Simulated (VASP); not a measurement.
# VIr3 (Pm-3m) in VASP: notebook

VIr3 is run at these levels: PBEsol; tasks: single point, relaxation of cell and atoms.

Program: VASP 6.6.1. These are calculated values, not measurements. Logs are shortened: lines on timing, memory, paths and dates and some standing lists are left out, and cuts for length are marked.

### 1 The cell of the first run

It takes space group Pm-3m (No. 221, cubic). The conventional cell has a = 3.636 Å, b = 3.636 Å, c = 3.636 Å, α = 90.00°, β = 90.00°, γ = 90.00°. Within 3.4 Å of V (site symmetry m-3m) lie 12 Ir at 2.57 Å. Within 3.4 Å of Ir (site symmetry 4/mmm) lie 4 V at 2.57 Å and 8 Ir at 2.57 Å.

### 2 Single point, PBEsol (12.02 Å³/atom)

INCAR reads:

```
PREC = Accurate ; ENCUT = 520
EDIFF = 1E-7 ; ISMEAR = 0
SIGMA = 0.1 ; LREAL = False
LASPH = True ; NELM = 100
ALGO = Fast ; ISIF = 2
LWAVE = False ; LCHARG = False
GGA = PS ; NBANDS = 28
```

KPOINTS reads:

```
regular mesh
0
Gamma
  12 12 12
```

POSCAR reads:

```
VIr3
1.0
    3.6358787724      0.0000000000      0.0000000000
    0.0000000000      3.6358787724      0.0000000000
    0.0000000000      0.0000000000      3.6358787724
V Ir
1 3
Direct
    0.0000000000      0.0000000000      0.0000000000
    0.0000000000      0.5000000000      0.5000000000
    0.5000000000      0.0000000000      0.5000000000
    0.5000000000      0.5000000000      0.0000000000
```

Potentials or basis: VASP PAW PBE potentials, release 64 (V_sv, Ir).

The run is started by

```console
cat potpaw_PBE.64/V_sv/POTCAR potpaw_PBE.64/Ir/POTCAR > POTCAR
mpirun -np 1 vasp_std > vasp.out
```

OUTCAR:

```text
PREC = Accurate
   ENCUT = 520
   EDIFF = 1E-7
   ISMEAR = 0
   LREAL = False
   LASPH = True
   NELM = 100
   ISIF = 2
   GGA = PS

 ion  position               nearest neighbor table
   1  0.000  0.000  0.000-   2 2.57   3 2.57   4 2.57   2 2.57   3 2.57   2 2.57   4 2.57   2 2.57
                             3 2.57   4 2.57   3 2.57   4 2.57
   2  0.000  0.500  0.500-   1 2.57   3 2.57   4 2.57   1 2.57   4 2.57   1 2.57   3 2.57   1 2.57
                             3 2.57   4 2.57   4 2.57   3 2.57
   3  0.500  0.000  0.500-   1 2.57   2 2.57   4 2.57   1 2.57   4 2.57   2 2.57   4 2.57   4 2.57
                             1 2.57   2 2.57   1 2.57   2 2.57
   4  0.500  0.500  0.000-   1 2.57   2 2.57   3 2.57   2 2.57   3 2.57   1 2.57   3 2.57   3 2.57
                             1 2.57   2 2.57   2 2.57   1 2.57

  LATTYP: Found a simple cubic cell.
 ALAT       =     3.6358787724

  Lattice vectors:

 A1 = (   3.6358787724,   0.0000000000,   0.0000000000)
 A2 = (   0.0000000000,   3.6358787724,   0.0000000000)
 A3 = (   0.0000000000,   0.0000000000,   3.6358787724)

Analysis of symmetry for initial positions (statically):
=====================================================================
 Subroutine PRICEL returns:
 Original cell was already a primitive cell.

 Routine SETGRP: Setting up the symmetry group for a
 simple cubic supercell.

 Subroutine GETGRP returns: Found 48 space group operations
 (whereof 48 operations were pure point group operations)
 out of a pool of 48 trial point group operations.

The static configuration has the point symmetry O_h .

Analysis of symmetry for dynamics (positions and initial velocities):
=====================================================================
 Subroutine PRICEL returns:
 Original cell was already a primitive cell.

 Routine SETGRP: Setting up the symmetry group for a
 simple cubic supercell.

 Subroutine GETGRP returns: Found 48 space group operations
 (whereof 48 operations were pure point group operations)
 out of a pool of 48 trial point group operations.

The dynamic configuration has the point symmetry O_h .

 Subroutine INISYM returns: Found 48 space group operations
 (whereof 48 operations are pure point group operations),
 and found     1 'primitive' translations

----------------------------------------------------------------------------------------

                                     Primitive cell

  volume of cell :      48.0649

  direct lattice vectors                    reciprocal lattice vectors
[... 93 lines left out ...]
   EDIFFG = 0.1E-05   stopping-criterion for IOM
   NSW    =      0    number of steps for IOM
   IBRION =     -1    ionic relax: 0-MD 1-quasi-New 2-CG
   NFREE  =      0    steps in history (QN), initial steepest desc. (CG)
   ISIF   =      2    stress and relaxation
   ISYM   =      2    0-nonsym 1-usesym 2-fastsym
   POTIM  = 0.5000    time-step for ionic-motion
   TEBEG  =    0.0;   TEEND  =   0.0 temperature during run
   PSTRESS=    0.0 pullay stress
   NELECT =      40.0000    total number of electrons
   NUPDOWN=      -1.0000    fix difference up-down
   EMIN   =  10.00;   EMAX   =-10.00  energy-range for DOS
   EFERMI =   0.00;   METHOD = LEGACY
   ISMEAR =     0;   SIGMA  =   0.10  broadening in eV -4-tet -1-fermi 0-gaus
   EFERMI_NEDOS =   21; number of points for ismear=-14 and -15
   IALGO  =     68    algorithm
   IMIX   =      4    mixing-type and parameters
     AMIX     =   0.40;   BMIX     =  1.00
     AMIX_MAG =   1.60;   BMIX_MAG =  1.00
  volume/ion in A,a.u.               =      12.02        81.09
  Fermi-wavevector in a.u.,A,eV,Ry     =   1.539875  2.909942 32.262334  2.371215
  Thomas-Fermi vector in A             =   2.646041
   LORBIT       =      0    0 simple, 1 ext, 2 COOP (PROOUT), +10 PAW based schemes
   GGA     = PS    functional components
   LHFCALC =     F    Hartree Fock is set to
   AEXX    =    0.0000 exact exchange contribution
   IVDW    =     0    specifies the selected vdW correction
   LEPSILON=     F    determine dielectric tensor
   LRPA    =     F    only Hartree local field effects (RPA)
 non-spin polarized calculation
 RMM-DIIS sequential band-by-band and
 Gauss-broadening in eV      SIGMA  =   0.10
  energy-cutoff  :      520.00
  volume of cell :       48.06
 maximum number of plane-waves:      1328
 NGX is ok and might be reduce to    28
   NGX = 13   NGY = 13   NGZ = 13

 number of electron      39.9999999 magnetization

 Free energy of the ion-electron system (eV)
  ---------------------------------------------------
  ext. energy  EPLUGINS =         0.00000000
  ---------------------------------------------------
  free energy    TOTEN  =       -39.93322337 eV

  energy without entropy =      -39.92469703  energy(sigma->0) =      -39.92896020

 E-fermi :  12.6408     XC(G=0): -14.7552

 val. band max:       12.6308103150   @ k =   0.2500   0.2500   0.0000
 cond. band min:      12.6548191634   @ k =   0.4167   0.4167   0.1667
 fundamental gap:      0.0240088484
 Fermi energy:        12.6407941680

 k-point     1 :       0.0000    0.0000    0.0000
  band No.  band energies     occupation
      1     -51.8961      2.00000
      2     -25.8900      2.00000
      3     -25.8900      2.00000
      4     -25.8900      2.00000
      5       1.0243      2.00000
      6       3.5699      2.00000
[... 733 lines left out ...]
     27      17.6483      0.00000
     28      19.0291      0.00000

 [... further k-points ...]

------------------------ aborting loop because EDIFF is reached ----------------------------------------

  FORCE on cell =-STRESS in cart. coord.  units (eV):
  Direction    XX          YY          ZZ          XY          YZ          ZX
  --------------------------------------------------------------------------------------
  -------------------------------------------------------------------------------------
  Total       18.9403625     18.9403625     18.9403625     -0.0000000     -0.0000000      0.0000000
  in kB      631.3507286    631.3507286    631.3507286     -0.0000000     -0.0000000      0.0000000
  external PRESSURE =     631.3507286 kB  Pullay stress =       0.0000000 kB

 VOLUME and BASIS-vectors are now :
 -----------------------------------------------------------------------------
  energy-cutoff  :      520.00
  volume of cell :       48.06
      direct lattice vectors                 reciprocal lattice vectors
     3.635878772  0.000000000  0.000000000     0.275036673  0.000000000  0.000000000
     0.000000000  3.635878772  0.000000000     0.000000000  0.275036673  0.000000000
     0.000000000  0.000000000  3.635878772     0.000000000  0.000000000  0.275036673

 POSITION                                       TOTAL-FORCE (eV/Angst)
 -----------------------------------------------------------------------------------
      0.00000      0.00000      0.00000         0.000000      0.000000      0.000000
      0.00000      1.81794      1.81794         0.000000      0.000000      0.000000
      1.81794      0.00000      1.81794         0.000000      0.000000      0.000000
      1.81794      1.81794      0.00000         0.000000      0.000000      0.000000
 -----------------------------------------------------------------------------------
    total drift:                                0.000000      0.000000      0.000000

  FREE ENERGIE OF THE ION-ELECTRON SYSTEM (eV)
  ---------------------------------------------------
  free  energy   TOTEN  =       -39.9332233730 eV

  energy  without entropy=      -39.9246970304  energy(sigma->0) =      -39.92896020
```

OSZICAR:

```text
N       E                     dE             d eps       ncg     rms          rms(c)
DAV:   1     0.447057270685E+03    0.44706E+03   -0.19196E+04  4704   0.155E+03
DAV:   2    -0.195178529915E+02   -0.46658E+03   -0.44640E+03  4720   0.480E+02
DAV:   3    -0.428853423567E+02   -0.23367E+02   -0.21890E+02  5360   0.120E+02
[... 18 lines left out ...]
RMM:  22    -0.399332296973E+02    0.97059E-05   -0.23897E-05  5355   0.302E-02    0.731E-02
RMM:  23    -0.399332245894E+02    0.51079E-05   -0.26422E-05  5576   0.455E-02    0.266E-02
RMM:  24    -0.399332259186E+02   -0.13292E-05   -0.48650E-06  5256   0.140E-02    0.375E-02
RMM:  25    -0.399332234191E+02    0.24995E-05   -0.24506E-06  4797   0.148E-02    0.809E-03
RMM:  26    -0.399332233343E+02    0.84783E-07   -0.10688E-06  4501   0.718E-03    0.122E-03
RMM:  27    -0.399332233730E+02   -0.38678E-07   -0.23709E-07  3024   0.301E-03
   1 F= -.39933223E+02 E0= -.39928960E+02  d E =-.852634E-02
```

stdout:

```text
POSCAR found type information on POSCAR V Ir
 POSCAR found :  2 types and       4 ions
 scaLAPACK will be used
 -----------------------------------------------------------------------------
|                                                                             |
|                                                                             |
|     You enforced a specific xc type in the INCAR file but a different       |
|     I HOPE YOU KNOW WHAT YOU ARE DOING!                                     |
|                                                                             |
 -----------------------------------------------------------------------------

 LDA part: xc-table for (Slater+PW92), standard interpolation
 POSCAR, INCAR and KPOINTS ok, starting setup
 FFT: planning ... GRIDC
 FFT: planning ... GRID_SOFT
 FFT: planning ... GRID
 WAVECAR not read
 entering main loop
```

Run time: 2.4 min. Hardware: 1 thread of AMD EPYC 7R13 (Zen 3), shared host; peak memory 0.19 GiB.

Results:

* Free energy: -39.9332 eV
* Pressure: 63.1 GPa
* Band gap on the k mesh: zero (bands 20 and 21 overlap by 3.64 eV)

Levels at points of the mesh, in eV from the Fermi level:
```
           k point  band 18  band 19  band 20  band 21  band 22  band 23
(0.00, 0.00, 0.00)     2.23     2.23     2.50     2.50     2.50     2.55
(0.50, 0.00, 0.00)    -1.80    -1.74    -0.16    -0.16     0.24     0.29
(0.50, 0.50, 0.00)    -2.61    -2.61    -1.29    -1.04     0.03     0.32
(0.50, 0.50, 0.50)    -0.30    -0.30    -0.30     1.73     1.73     1.73
```

Caveat: the cell stands under pressure; the PAW data sets were made with another functional, which shifts forces and pressure a little; spin-orbit coupling is left out, which moves the levels of the heavy elements.

(Continued in part 2 of 2.)

The gap in the log of VASP goes by the Fermi energy; the results here count the filled bands.